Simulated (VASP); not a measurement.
# CuPd (R-3m) in VASP: notebook, part 2 of 2

VASP 6.6.1. Earlier steps stand in the parts before.

### Step 3. Electric field gradients, PBEsol (equal xy, yz and zx shear strains of +2 %)

Input file INCAR:

```
SYSTEM = CuPd
  PREC = Accurate
  ENCUT = 520
  EDIFF = 1E-8
  ISMEAR = -1
  SIGMA = 0.05
  LREAL = .FALSE.
  LASPH = .TRUE.
  NELM = 60
  ALGO = Normal
  ISIF = 2
  LWAVE = .FALSE.
  LCHARG = .FALSE.
  GGA = PS
  LEFG = .TRUE.
  NBANDS = 18
```

Input file KPOINTS:

```
regular mesh
0
G
  14 14 14
  0 0 0
```

Input file POSCAR:

```
CuPd
1.0
    2.9880000000      0.0298800000      0.0298800000
    0.0298800000      2.9880000000      0.0298800000
    0.0298800000      0.0298800000      2.9880000000
Cu Pd
1 1
Direct
    0.0000000000      0.0000000000      0.0000000000
    0.5000000000      0.5000000000      0.5000000000
```

Potentials or basis: VASP PAW PBE potentials, release 64 (Cu, Pd).

Launch:

```
> cat potpaw_PBE.64/Cu/POTCAR potpaw_PBE.64/Pd/POTCAR > POTCAR
> mpirun -np 1 vasp_std > vasp.out
```

OUTCAR:

```text
SYSTEM = CuPd
   PREC = Accurate
   ENCUT = 520
   EDIFF = 1E-8
   ISMEAR = -1
   LREAL = .FALSE.
   LASPH = .TRUE.
   NELM = 60
   ISIF = 2
   GGA = PS

 ion  position               nearest neighbor table
   1  0.000  0.000  0.000-   2 2.57   2 2.57   2 2.57   2 2.57   2 2.57   2 2.57   2 2.64   2 2.64

   2  0.500  0.500  0.500-   1 2.57   1 2.57   1 2.57   1 2.57   1 2.57   1 2.57   1 2.64   1 2.64

  LATTYP: Found a trigonal (rhomboedric) cell.
 ALAT       =     2.9882987851
 COS(alpha) =     0.0200959808

  Lattice vectors:

 A1 = (   2.9880000000,   0.0298800000,   0.0298800000)
 A2 = (   0.0298800000,   2.9880000000,   0.0298800000)
 A3 = (   0.0298800000,   0.0298800000,   2.9880000000)

Analysis of symmetry for initial positions (statically):
=====================================================================
 Subroutine PRICEL returns:
 Original cell was already a primitive cell.

 Routine SETGRP: Setting up the symmetry group for a
 trigonal (rhombohedral) supercell.

 Subroutine GETGRP returns: Found 12 space group operations
 (whereof 12 operations were pure point group operations)
 out of a pool of 12 trial point group operations.

The static configuration has the point symmetry D_3d.

Analysis of symmetry for dynamics (positions and initial velocities):
=====================================================================
 Subroutine PRICEL returns:
 Original cell was already a primitive cell.

 Routine SETGRP: Setting up the symmetry group for a
 trigonal (rhombohedral) supercell.

 Subroutine GETGRP returns: Found 12 space group operations
 (whereof 12 operations were pure point group operations)
 out of a pool of 12 trial point group operations.

The dynamic configuration has the point symmetry D_3d.

 Subroutine INISYM returns: Found 12 space group operations
 (whereof 12 operations are pure point group operations),
 and found     1 'primitive' translations

----------------------------------------------------------------------------------------

                                     Primitive cell

  volume of cell :      26.6693

  direct lattice vectors                    reciprocal lattice vectors
     2.988000000  0.029880000  0.029880000     0.334738306 -0.003314241 -0.003314241
     0.029880000  2.988000000  0.029880000    -0.003314241  0.334738306 -0.003314241
     0.029880000  0.029880000  2.988000000    -0.003314241 -0.003314241  0.334738306

  length of vectors
     2.988298785  2.988298785  2.988298785     0.334771119  0.334771119  0.334771119

  position of ions in fractional coordinates (direct lattice)
     0.000000000  0.000000000  0.000000000
     0.500000000  0.500000000  0.500000000

  ion indices of the primitive-cell ions
   primitive index   ion index
                 1           1
                 2           2

[... 76 lines left out ...]
   NFREE  =      0    steps in history (QN), initial steepest desc. (CG)
   ISIF   =      2    stress and relaxation
   ISYM   =      2    0-nonsym 1-usesym 2-fastsym
   POTIM  = 0.5000    time-step for ionic-motion
   TEBEG  =    0.0;   TEEND  =   0.0 temperature during run
   PSTRESS=    0.0 pullay stress
   NELECT =      21.0000    total number of electrons
   NUPDOWN=      -1.0000    fix difference up-down
   EMIN   =  10.00;   EMAX   =-10.00  energy-range for DOS
   EFERMI =   0.00;   METHOD = LEGACY
   ISMEAR =    -1;   SIGMA  =   0.05  broadening in eV -4-tet -1-fermi 0-gaus
   EFERMI_NEDOS =   21; number of points for ismear=-14 and -15
   IALGO  =     38    algorithm
   IMIX   =      4    mixing-type and parameters
     AMIX     =   0.40;   BMIX     =  1.00
     AMIX_MAG =   1.60;   BMIX_MAG =  1.00
  volume/ion in A,a.u.               =      13.33        89.99
  Fermi-wavevector in a.u.,A,eV,Ry     =   1.511740  2.856775 31.094187  2.285358
  Thomas-Fermi vector in A             =   2.621757
   LORBIT       =      0    0 simple, 1 ext, 2 COOP (PROOUT), +10 PAW based schemes
   GGA     = PS    functional components
   LHFCALC =     F    Hartree Fock is set to
   AEXX    =    0.0000 exact exchange contribution
   IVDW    =     0    specifies the selected vdW correction
   LEPSILON=     F    determine dielectric tensor
   LRPA    =     F    only Hartree local field effects (RPA)
 non-spin polarized calculation
  energy-cutoff  :      520.00
  volume of cell :       26.67
 maximum number of plane-waves:       748
 NGX is ok and might be reduce to    24
   NGX = 11   NGY = 11   NGZ = 11

 number of electron      21.0000021 magnetization

 Free energy of the ion-electron system (eV)
  ---------------------------------------------------
  ext. energy  EPLUGINS =         0.00000000
  ---------------------------------------------------
  free energy    TOTEN  =       -10.48186333 eV

  energy without entropy =      -10.46933754  energy(sigma->0) =      -10.47560043

 E-fermi :   8.1743     XC(G=0): -13.1295

 val. band max:        8.1616054170   @ k =   0.5000   0.5000   0.0000
 cond. band min:       8.1833199366   @ k =   0.2857   0.2857   0.0000
 fundamental gap:      0.0217145197
 Fermi energy:         8.1742936038

 k-point     1 :       0.0000    0.0000    0.0000
  band No.  band energies     occupation
      1       0.3745      2.00000
      2       3.6692      2.00000
      3       3.6692      2.00000
      4       5.6614      2.00000
      5       5.6614      2.00000
      6       5.9268      2.00000
[... 481 lines left out ...]
      5       5.6666      2.00000
      6       6.4214      2.00000
[... 10 lines left out ...]
     17      26.9592      0.00000
     18      28.4168      0.00000

 [... further k-points ...]

------------------------ aborting loop because EDIFF is reached ----------------------------------------

  FORCE on cell =-STRESS in cart. coord.  units (eV):
  Direction    XX          YY          ZZ          XY          YZ          ZX
  --------------------------------------------------------------------------------------
  -------------------------------------------------------------------------------------
  Total       -0.6955758     -0.6955758     -0.6955758     -0.2892732     -0.2892732     -0.2892732
  in kB      -41.7871426    -41.7871426    -41.7871426    -17.3782689    -17.3782689    -17.3782689
  external PRESSURE =     -41.7871426 kB  Pullay stress =       0.0000000 kB

 VOLUME and BASIS-vectors are now :
 -----------------------------------------------------------------------------
  energy-cutoff  :      520.00
  volume of cell :       26.67
      direct lattice vectors                 reciprocal lattice vectors
     2.988000000  0.029880000  0.029880000     0.334738306 -0.003314241 -0.003314241
     0.029880000  2.988000000  0.029880000    -0.003314241  0.334738306 -0.003314241
     0.029880000  0.029880000  2.988000000    -0.003314241 -0.003314241  0.334738306

 POSITION                                       TOTAL-FORCE (eV/Angst)
 -----------------------------------------------------------------------------------
      0.00000      0.00000      0.00000         0.000000     -0.000000     -0.000000
      1.52388      1.52388      1.52388        -0.000000      0.000000      0.000000
 -----------------------------------------------------------------------------------
    total drift:                                0.000000      0.000000     -0.000000

  FREE ENERGIE OF THE ION-ELECTRON SYSTEM (eV)
  ---------------------------------------------------
  free  energy   TOTEN  =       -10.4818633270 eV

  energy  without entropy=      -10.4693375388  energy(sigma->0) =      -10.47560043

 Electric field gradients (V/A^2)
---------------------------------------------------------------------
 ion       V_xx      V_yy      V_zz      V_xy      V_xz      V_yz
---------------------------------------------------------------------
   1       0.000     0.000    -0.000     0.002     0.002     0.002
   2       0.000     0.000    -0.000     1.341     1.341     1.341
---------------------------------------------------------------------

 Electric field gradients after diagonalization (V/A^2)
 (convention: |V_zz| > |V_xx| > |V_yy|)
----------------------------------------------------------------------
 ion       V_xx      V_yy      V_zz     asymmetry (V_yy - V_xx)/ V_zz
----------------------------------------------------------------------
   1      -0.002    -0.002     0.003       0.000
   2      -1.341    -1.341     2.683       0.000
----------------------------------------------------------------------

           NMR quadrupolar parameters

 Cq : quadrupolar parameter    Cq=e*Q*V_zz/h
 eta: asymmetry parameters     (V_yy - V_xx)/ V_zz
 Q  : nuclear electric quadrupole moment in mb (millibarn)
----------------------------------------------------------------------
 ion       Cq(MHz)       eta       Q (mb)
----------------------------------------------------------------------
   1       0.000       0.000       1.000
   2       0.006       0.000       1.000
----------------------------------------------------------------------
```

OSZICAR:

```text
N       E                     dE             d eps       ncg     rms          rms(c)
DAV:   1     0.114929823038E+03    0.11493E+03   -0.10295E+04 11320   0.165E+03
DAV:   2    -0.757319595377E+01   -0.12250E+03   -0.11430E+03 10458   0.281E+02
DAV:   3    -0.120115582049E+02   -0.44384E+01   -0.43049E+01 12156   0.638E+01
DAV:   4    -0.120807296234E+02   -0.69171E-01   -0.69107E-01 13280   0.645E+00
DAV:   5    -0.120830244397E+02   -0.22948E-02   -0.22947E-02 13904   0.121E+00    0.135E+01
DAV:   6    -0.132501813709E+02   -0.11672E+01   -0.27340E+01 11056   0.170E+02    0.107E+01
DAV:   7    -0.105267852439E+02    0.27234E+01   -0.55999E+00 13326   0.874E+01    0.239E+00
DAV:   8    -0.104900691555E+02    0.36716E-01   -0.38599E-01 14034   0.120E+01    0.164E+00
DAV:   9    -0.104847484609E+02    0.53207E-02   -0.11983E-02 15758   0.227E+00    0.489E-01
DAV:  10    -0.104821763178E+02    0.25721E-02   -0.14958E-02 11404   0.539E+00    0.156E-01
DAV:  11    -0.104819342795E+02    0.24204E-03   -0.67180E-04 15554   0.800E-01    0.706E-02
DAV:  12    -0.104818701562E+02    0.64123E-04   -0.10127E-04 14718   0.431E-01    0.249E-02
DAV:  13    -0.104818633066E+02    0.68496E-05   -0.32365E-05 15858   0.189E-01    0.336E-03
DAV:  14    -0.104818633031E+02    0.34738E-08   -0.11269E-06 13358   0.113E-02    0.891E-04
DAV:  15    -0.104818633230E+02   -0.19929E-07   -0.27710E-08 10368   0.283E-03    0.250E-04
DAV:  16    -0.104818633270E+02   -0.39381E-08   -0.11151E-08  6496   0.310E-03
   1 F= -.10481863E+02 E0= -.10475600E+02  d E =-.125258E-01
```

stdout:

```text
POSCAR found type information on POSCAR CuPd
 POSCAR found :  2 types and       2 ions
 scaLAPACK will be used
 -----------------------------------------------------------------------------
|                                                                             |
|                                                                             |
|     You enforced a specific xc type in the INCAR file but a different       |
|     I HOPE YOU KNOW WHAT YOU ARE DOING!                                     |
|                                                                             |
 -----------------------------------------------------------------------------

 LDA part: xc-table for (Slater+PW92), standard interpolation
 POSCAR, INCAR and KPOINTS ok, starting setup
 FFT: planning ... GRIDC
 FFT: planning ... GRID_SOFT
 FFT: planning ... GRID
 WAVECAR not read
 entering main loop
ion   1

ion   2
```

Wall time 70 s (1 thread of Intel Xeon Platinum 8259CL at 2.50GHz (Skylake/Cascade Lake), shared host); peak memory 0.26 GiB.

What came out:

- Free energy: -10.4819 eV
- Pressure: -4.2 GPa

Electric field gradients, principal values (V/Å²):
```
atom   least  middle  greatest (by size)
1 Cu  -0.002  -0.002               0.003
2 Pd  -1.341  -1.341               2.683
```

Caveat: the cell differs from its parent crystal (equal xy, yz and zx shear strains of +2 %); without QUAD_EFG the Cq values of the log hold for a quadrupole moment of 1 mb, not for the nuclei; the PAW data sets were made with another functional, which shifts forces and pressure a little.

### Step 4. Electric field gradients, PBEsol (equal xy, yz and zx shear strains of +2 %)

Input file INCAR:

```
ALGO = Normal ; EDIFF = 1E-8
ENCUT = 520 ; GGA = PS
ISIF = 2 ; ISMEAR = -1
LASPH = T ; LCHARG = F
LEFG = T ; LREAL = F
LWAVE = F ; NBANDS = 18
NELM = 100 ; PREC = Accurate
SIGMA = 0.05
```

Input file KPOINTS:

```
k-points
0
Gamma
  14 14 14
```

POSCAR is that of step 3.

Potentials or basis: VASP PAW PBE potentials, release 64 (Cu, Pd).

Launch:

```
> cat potpaw_PBE.64/Cu/POTCAR potpaw_PBE.64/Pd/POTCAR > POTCAR
> mpirun -np 1 vasp_std > vasp.out
```

OUTCAR:

```text
EDIFF = 1E-8
   ENCUT = 520
   GGA = PS
   ISIF = 2
   ISMEAR = -1
   LASPH = T
   LREAL = F
   NELM = 100
   PREC = Accurate

 ion  position               nearest neighbor table
   1  0.000  0.000  0.000-   2 2.57   2 2.57   2 2.57   2 2.57   2 2.57   2 2.57   2 2.64   2 2.64

   2  0.500  0.500  0.500-   1 2.57   1 2.57   1 2.57   1 2.57   1 2.57   1 2.57   1 2.64   1 2.64

  LATTYP: Found a trigonal (rhomboedric) cell.
 ALAT       =     2.9882987851
 COS(alpha) =     0.0200959808

  Lattice vectors:

 A1 = (   2.9880000000,   0.0298800000,   0.0298800000)
[... 717 lines left out ...]
  ---------------------------------------------------
  free  energy   TOTEN  =       -10.4818633270 eV

  energy  without entropy=      -10.4693375388  energy(sigma->0) =      -10.47560043

 Electric field gradients (V/A^2)
---------------------------------------------------------------------
 ion       V_xx      V_yy      V_zz      V_xy      V_xz      V_yz
---------------------------------------------------------------------
   1       0.000     0.000    -0.000     0.002     0.002     0.002
   2       0.000     0.000    -0.000     1.341     1.341     1.341
---------------------------------------------------------------------

 Electric field gradients after diagonalization (V/A^2)
 (convention: |V_zz| > |V_xx| > |V_yy|)
----------------------------------------------------------------------
 ion       V_xx      V_yy      V_zz     asymmetry (V_yy - V_xx)/ V_zz
----------------------------------------------------------------------
   1      -0.002    -0.002     0.003       0.000
   2      -1.341    -1.341     2.683       0.000
----------------------------------------------------------------------

           NMR quadrupolar parameters

 Cq : quadrupolar parameter    Cq=e*Q*V_zz/h
 eta: asymmetry parameters     (V_yy - V_xx)/ V_zz
 Q  : nuclear electric quadrupole moment in mb (millibarn)
----------------------------------------------------------------------
 ion       Cq(MHz)       eta       Q (mb)
----------------------------------------------------------------------
   1       0.000       0.000       1.000
   2       0.006       0.000       1.000
----------------------------------------------------------------------
```

stdout:

```text
POSCAR found type information on POSCAR CuPd
 POSCAR found :  2 types and       2 ions
 scaLAPACK will be used
 -----------------------------------------------------------------------------
|                                                                             |
|                                                                             |
|     You enforced a specific xc type in the INCAR file but a different       |
|     I HOPE YOU KNOW WHAT YOU ARE DOING!                                     |
|                                                                             |
 -----------------------------------------------------------------------------

 LDA part: xc-table for (Slater+PW92), standard interpolation
 POSCAR, INCAR and KPOINTS ok, starting setup
 FFT: planning ... GRIDC
 FFT: planning ... GRID_SOFT
 FFT: planning ... GRID
 WAVECAR not read
 entering main loop
ion   1

ion   2
```

Wall time 70 s (1 thread of Intel Xeon Platinum 8259CL at 2.50GHz (Skylake/Cascade Lake), shared host); peak memory 0.26 GiB.

What came out:

| Property | Result |
| --- | --- |
| Free energy | -10.4819 eV |
| Pressure | -4.2 GPa |

Levels at points of the mesh, in eV from the Fermi level:
| k point | band 7 | band 8 | band 9 | band 10 | band 11 | band 12 | band 13 | band 14 | band 15 | band 16 |
| --- | --- | --- | --- | --- | --- | --- | --- | --- | --- | --- |
| (0.00, 0.00, 0.00) | -1.09 | -1.09 | -0.24 | -0.06 | -0.06 | 8.90 | 8.90 | 8.97 | 16.00 | 16.00 |
| (0.50, 0.00, 0.00) | -1.97 | -1.94 | -1.59 | -1.00 | -0.60 | 1.12 | 14.57 | 15.75 | 15.80 | 15.95 |
| (0.50, 0.50, 0.00) | -1.00 | -0.23 | -0.01 | 0.07 | 0.68 | 0.97 | 6.60 | 7.05 | 15.30 | 16.56 |
| (0.50, 0.50, 0.50) | -1.23 | -1.23 | -0.18 | -0.18 | 6.31 | 7.69 | 8.05 | 8.05 | 8.98 | 9.46 |

Electric field gradients, principal values (V/Å²):
```csv
atom,least,middle,greatest (by size)
1 Cu,-0.002,-0.002,0.003
2 Pd,-1.341,-1.341,2.683
```

Caveat: the cell differs from its parent crystal (equal xy, yz and zx shear strains of +2 %); without QUAD_EFG the Cq values of the log hold for a quadrupole moment of 1 mb, not for the nuclei; the PAW data sets were made with another functional, which shifts forces and pressure a little.
